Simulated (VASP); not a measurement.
# Re (Fm-3m) in VASP: further runs

Runs on Re. Level: PBEsol. Tasks: single point.

All numbers are computed with VASP 6.6.1; they aren't measurements. Logs are shortened: lines on timing, memory, paths and dates and some standing lists are left out, and cuts for length are marked.

### Step 1. Starting point

It takes space group Fm-3m (No. 225, cubic). Conventional cell: a = 3.910 Å, b = 3.910 Å, c = 3.910 Å, α = 90.00°, β = 90.00°, γ = 90.00°. Around Re (site symmetry m-3m) lie 12 Re at 2.76 Å.

This isn't the form of Re at room conditions, which is hcp.

### Step 2. Single point, PBEsol, non-collinear spin, zero start, spin-orbit coupling

The input, INCAR:

```
SYSTEM = Re
ALGO     = Normal         ! electronic algorithm
EDIFF    = 1E-7           ! SCF threshold, eV
ENCUT    = 520            ! plane-wave cutoff, eV
GGA      = PS             ! functional
GGA_COMPAT= .FALSE.      
ISIF     = 2              ! what is computed and relaxed
ISMEAR   = -1             ! smearing method
LASPH    = .TRUE.         ! aspherical terms in the spheres
LCHARG   = .FALSE.        ! write CHGCAR
LMAXMIX  = 4              ! l up to which the mixer works
LORBIT   = 11             ! projections on sites
LORBMOM  = .TRUE.       
LREAL    = .FALSE.        ! projectors in reciprocal space
LSORBIT  = .TRUE.         ! spin-orbit coupling
LWAVE    = .FALSE.        ! write WAVECAR
MAGMOM   = 0 0 0          ! initial moments
NBANDS   = 18             ! bands
NELM     = 150            ! most SCF steps
PREC     = Accurate       ! precision mode
SIGMA    = 0.05           ! smearing width, eV
```

The input, KPOINTS:

```
k-points
0
G
  9 9 9
  0 0 0
```

The input, POSCAR:

```
Re
1.0
    0.0000000000      1.9550491400      1.9550491400
    1.9550491400      0.0000000000      1.9550491400
    1.9550491400      1.9550491400      0.0000000000
Re
1
Direct
    0.0000000000      0.0000000000      0.0000000000
```

Potentials or basis: VASP PAW PBE potentials, release 64 (Re).

The run is started by

```sh
> cat potpaw_PBE.64/Re/POTCAR > POTCAR
> mpirun -np 1 vasp_ncl > vasp.out
```

OUTCAR:

```text
SYSTEM = Re
   EDIFF = 1E-7
   ENCUT = 520
   GGA = PS
   ISIF = 2
   ISMEAR = -1
   LASPH = .TRUE.
   LORBIT = 11
   LREAL = .FALSE.
   LSORBIT = .TRUE.
   NELM = 150
   PREC = Accurate

 ion  position               nearest neighbor table
   1  0.000  0.000  0.000-

  LATTYP: Found a face centered cubic cell.
 ALAT       =     3.9100982800

  Lattice vectors:

 A1 = (   0.0000000000,   1.9550491400,   1.9550491400)
 A2 = (   1.9550491400,   0.0000000000,   1.9550491400)
 A3 = (   1.9550491400,   1.9550491400,   0.0000000000)

Analysis of symmetry for initial positions (statically):
=====================================================================
 Subroutine PRICEL returns:
 Original cell was already a primitive cell.

 Routine SETGRP: Setting up the symmetry group for a
 face centered cubic supercell.

 Subroutine GETGRP returns: Found 48 space group operations
 (whereof 48 operations were pure point group operations)
 out of a pool of 48 trial point group operations.

The static configuration has the point symmetry O_h .

Analysis of symmetry for dynamics (positions and initial velocities):
=====================================================================
 Subroutine PRICEL returns:
 Original cell was already a primitive cell.

 Routine SETGRP: Setting up the symmetry group for a
 face centered cubic supercell.

 Subroutine GETGRP returns: Found 48 space group operations
 (whereof 48 operations were pure point group operations)
 out of a pool of 48 trial point group operations.

The dynamic configuration has the point symmetry O_h .

Analysis of structural, dynamic, and magnetic symmetry:
=====================================================================
 Subroutine PRICEL returns:
 Original cell was already a primitive cell.

 Routine SETGRP: Setting up the symmetry group for a
 face centered cubic supercell.

 Subroutine GETGRP returns: Found 48 space group operations
 (whereof 48 operations were pure point group operations)
 out of a pool of 48 trial point group operations.

The overall configuration has the point symmetry O_h .

 Subroutine INISYM returns: Found 48 space group operations
 (whereof 48 operations are pure point group operations),
 and found     1 'primitive' translations

----------------------------------------------------------------------------------------

                                     Primitive cell

  volume of cell :      14.9452

  direct lattice vectors                    reciprocal lattice vectors
     0.000000000  1.955049140  1.955049140    -0.255748047  0.255748047  0.255748047
     1.955049140  0.000000000  1.955049140     0.255748047 -0.255748047  0.255748047
     1.955049140  1.955049140  0.000000000     0.255748047  0.255748047 -0.255748047

  length of vectors
     2.764857009  2.764857009  2.764857009     0.442968612  0.442968612  0.442968612

  position of ions in fractional coordinates (direct lattice)
     0.000000000  0.000000000  0.000000000

  ion indices of the primitive-cell ions
   primitive index   ion index
                 1           1

----------------------------------------------------------------------------------------

 KPOINTS: k-points

Automatic generation of k-mesh.
 Grid dimensions read from file:
 generate k-points for:    9    9    9

 Generating k-lattice:

  Cartesian coordinates                     Fractional coordinates (reciprocal lattice)
    -0.028416450  0.028416450  0.028416450     0.111111111  0.000000000  0.000000000
     0.028416450 -0.028416450  0.028416450     0.000000000  0.111111111  0.000000000
     0.028416450  0.028416450 -0.028416450     0.000000000  0.000000000  0.111111111

  Length of vectors
     0.049218735  0.049218735  0.049218735

  Shift w.r.t. Gamma in fractional coordinates (k-lattice)
     0.000000000  0.000000000  0.000000000

 Subroutine IBZKPT returns following result:
[... 49 lines left out ...]
   EDIFF  = 0.1E-06   stopping-criterion for ELM
   LREAL  =      F    real-space projection
   EDIFFG = 0.1E-05   stopping-criterion for IOM
   NSW    =      0    number of steps for IOM
   IBRION =     -1    ionic relax: 0-MD 1-quasi-New 2-CG
   NFREE  =      0    steps in history (QN), initial steepest desc. (CG)
   ISIF   =      2    stress and relaxation
   ISYM   =      2    0-nonsym 1-usesym 2-fastsym
   POTIM  = 0.5000    time-step for ionic-motion
   TEBEG  =    0.0;   TEEND  =   0.0 temperature during run
   PSTRESS=    0.0 pullay stress
   NELECT =       7.0000    total number of electrons
   NUPDOWN=      -1.0000    fix difference up-down
   EMIN   =  10.00;   EMAX   =-10.00  energy-range for DOS
   EFERMI =   0.00;   METHOD = LEGACY
   ISMEAR =    -1;   SIGMA  =   0.05  broadening in eV -4-tet -1-fermi 0-gaus
   EFERMI_NEDOS =   21; number of points for ismear=-14 and -15
   IALGO  =     38    algorithm
   IMIX   =      4    mixing-type and parameters
     AMIX     =   0.40;   BMIX     =  1.00
     AMIX_MAG =   1.60;   BMIX_MAG =  1.00
  volume/ion in A,a.u.               =      14.95       100.86
  Fermi-wavevector in a.u.,A,eV,Ry     =   1.271374  2.402548 21.992330  1.616391
  Thomas-Fermi vector in A             =   2.404310
   LORBIT       =     11    0 simple, 1 ext, 2 COOP (PROOUT), +10 PAW based schemes
   GGA     = PS    functional components
   LHFCALC =     F    Hartree Fock is set to
   AEXX    =    0.0000 exact exchange contribution
   IVDW    =     0    specifies the selected vdW correction
   LEPSILON=     F    determine dielectric tensor
   LRPA    =     F    only Hartree local field effects (RPA)
  energy-cutoff  :      520.00
  volume of cell :       14.95
 maximum number of plane-waves:       838
 NGX is ok and might be reduce to    24
   NGX = 11   NGY = 11   NGZ = 11

 number of electron       7.0000000 magnetization       0.0000000      0.0000000      0.0000000

 number of electron       7.0000001 magnetization      -0.0000000     -0.0000000      0.0000000

 number of electron       7.0000001 magnetization       0.0000000      0.0000000     -0.0000000

 Free energy of the ion-electron system (eV)
  ---------------------------------------------------
  ext. energy  EPLUGINS =         0.00000000
  ---------------------------------------------------
  free energy    TOTEN  =       -13.61958681 eV

  energy without entropy =      -13.61446375  energy(sigma->0) =      -13.61702528

 E-fermi :   7.7653     XC(G=0): -13.7359

 val. band max:        7.7134170265   @ k =   0.3333   0.2222   0.1111
 cond. band min:       7.7917350754   @ k =   0.4444   0.2222   0.0000
 fundamental gap:      0.0783180489
 Fermi energy:         7.7652588347

 k-point     1 :       0.0000    0.0000    0.0000
  band No.  band energies     occupation
      1      -2.2532      1.00000
      2      -2.2532      1.00000
      3       5.6739      1.00000
      4       5.6739      1.00000
      5       5.6739      1.00000
      6       5.6739      1.00000
[... 481 lines left out ...]
      5       9.6672      0.00000
      6       9.6672      0.00000
[... 10 lines left out ...]
     17      21.5790      0.00000
     18      21.5790      0.00000

 [... further k-points ...]

------------------------ aborting loop because EDIFF is reached ----------------------------------------

  FORCE on cell =-STRESS in cart. coord.  units (eV):
  Direction    XX          YY          ZZ          XY          YZ          ZX
  --------------------------------------------------------------------------------------
  -------------------------------------------------------------------------------------
  Total       -0.7111271     -0.7111271     -0.7111271      0.0000000     -0.0000000      0.0000000
  in kB      -76.2350674    -76.2350674    -76.2350674      0.0000000     -0.0000000      0.0000000
  external PRESSURE =     -76.2350674 kB  Pullay stress =       0.0000000 kB

 VOLUME and BASIS-vectors are now :
 -----------------------------------------------------------------------------
  energy-cutoff  :      520.00
  volume of cell :       14.95
      direct lattice vectors                 reciprocal lattice vectors
     0.000000000  1.955049140  1.955049140    -0.255748047  0.255748047  0.255748047
     1.955049140  0.000000000  1.955049140     0.255748047 -0.255748047  0.255748047
     1.955049140  1.955049140  0.000000000     0.255748047  0.255748047 -0.255748047

 POSITION                                       TOTAL-FORCE (eV/Angst)
 -----------------------------------------------------------------------------------
      0.00000      0.00000      0.00000        -0.000000      0.000000      0.000000
 -----------------------------------------------------------------------------------
    total drift:                               -0.000000      0.000000     -0.000000

  FREE ENERGIE OF THE ION-ELECTRON SYSTEM (eV)
  ---------------------------------------------------
  free  energy   TOTEN  =       -13.6195868110 eV

  energy  without entropy=      -13.6144637511  energy(sigma->0) =      -13.61702528

 orbital moment (x)

 # of ion     p       d       tot
 ----------------------------------------
  1         0.000   0.000   0.000
 ----------------------------------------
            0.000   0.000   0.000

 orbital moment (y)

 # of ion     p       d       tot
 ----------------------------------------
  1        -0.000  -0.000  -0.000
 ----------------------------------------
           -0.000  -0.000  -0.000

 orbital moment (z)

 # of ion     p       d       tot
 ----------------------------------------
  1         0.000   0.000   0.000
 ----------------------------------------
            0.000   0.000   0.000

 Spin-Orbit-Coupling matrix elements

 Ion:    1  E_soc:     -0.6682044
 l=   1
     0.0000000    -0.0428092    -0.0428092
    -0.0428092     0.0000000    -0.0428092
    -0.0428092    -0.0428092     0.0000000
 l=   2
     0.0000000    -0.0134649     0.0000000    -0.0134649    -0.0550933
    -0.0134649     0.0000000    -0.0413200    -0.0134649    -0.0137733
     0.0000000    -0.0413200     0.0000000    -0.0413200     0.0000000
    -0.0134649    -0.0134649    -0.0413200     0.0000000    -0.0137733
    -0.0550933    -0.0137733     0.0000000    -0.0137733     0.0000000
 l=   3
     0.0000000     0.0000000     0.0000000     0.0000000     0.0000000     0.0000000     0.0000000
     0.0000000     0.0000000     0.0000000     0.0000000     0.0000000     0.0000000     0.0000000
     0.0000000     0.0000000     0.0000000     0.0000000     0.0000000     0.0000000     0.0000000
     0.0000000     0.0000000     0.0000000     0.0000000     0.0000000     0.0000000     0.0000000
     0.0000000     0.0000000     0.0000000     0.0000000     0.0000000     0.0000000     0.0000000
     0.0000000     0.0000000     0.0000000     0.0000000     0.0000000     0.0000000     0.0000000
     0.0000000     0.0000000     0.0000000     0.0000000     0.0000000     0.0000000     0.0000000

 total charge

# of ion       s       p       d       tot
------------------------------------------
    1        0.617   0.690   4.779   6.086

 magnetization (x)

# of ion       s       p       d       tot
------------------------------------------
    1       -0.000   0.000   0.000  -0.000

 magnetization (y)

# of ion       s       p       d       tot
------------------------------------------
    1       -0.000   0.000   0.000  -0.000

 magnetization (z)

# of ion       s       p       d       tot
------------------------------------------
    1       -0.000  -0.000   0.000  -0.000
```

It took 17 s on 1 thread of Intel Xeon 6975P-C (Granite Rapids), shared host; peak memory 0.19 GiB.

Results:

| Quantity | Value |
| --- | --- |
| Free energy | -13.6196 eV |
| Pressure | -7.6 GPa |
| Net moment | 0.00 μB per cell |
| Valence electrons inside the program's atomic spheres | Re 6.09 |

Moments on the atoms (μB; x, y, z):
```
Re  0.00 0.00 0.00
```

Caveat: the PAW data sets were made with another functional, which shifts forces and pressure a little.

### Step 3. Single point, PBEsol, non-collinear spin, zero start, spin-orbit coupling

The input, INCAR:

```
ALGO = Normal
EDIFF = 1E-6
ENCUT = 520
GGA = PS
GGA_COMPAT = F
ISIF = 2
ISMEAR = -1
LASPH = T
LCHARG = F
LMAXMIX = 4
LORBIT = 11
LORBMOM = T
LREAL = F
LSORBIT = T
LWAVE = F
MAGMOM = 0 0 0
NBANDS = 18
NELM = 150
PREC = Accurate
SIGMA = 0.05
```

The input, KPOINTS:

```
k-points
0
Gamma
  9 9 9
```

POSCAR is that of step 2.

Potentials or basis: VASP PAW PBE potentials, release 64 (Re).

The run is started by

```sh
> cat potpaw_PBE.64/Re/POTCAR > POTCAR
> mpirun -np 1 vasp_ncl > vasp.out
```

It took 16 s on 1 thread of Intel Xeon 6975P-C (Granite Rapids), shared host; peak memory 0.19 GiB.

The run converged. Its results:

```yaml
Free_energy: -13.6196 eV
Pressure: -7.6 GPa
Net_moment: 0.00 μB per cell
Valence_electrons_inside_the_program's_atomic_spheres: Re 6.09
```

Moments on the atoms (μB; x, y, z):
```
Re  0.00 0.00 0.00
```

Caveat: the PAW data sets were made with another functional, which shifts forces and pressure a little.
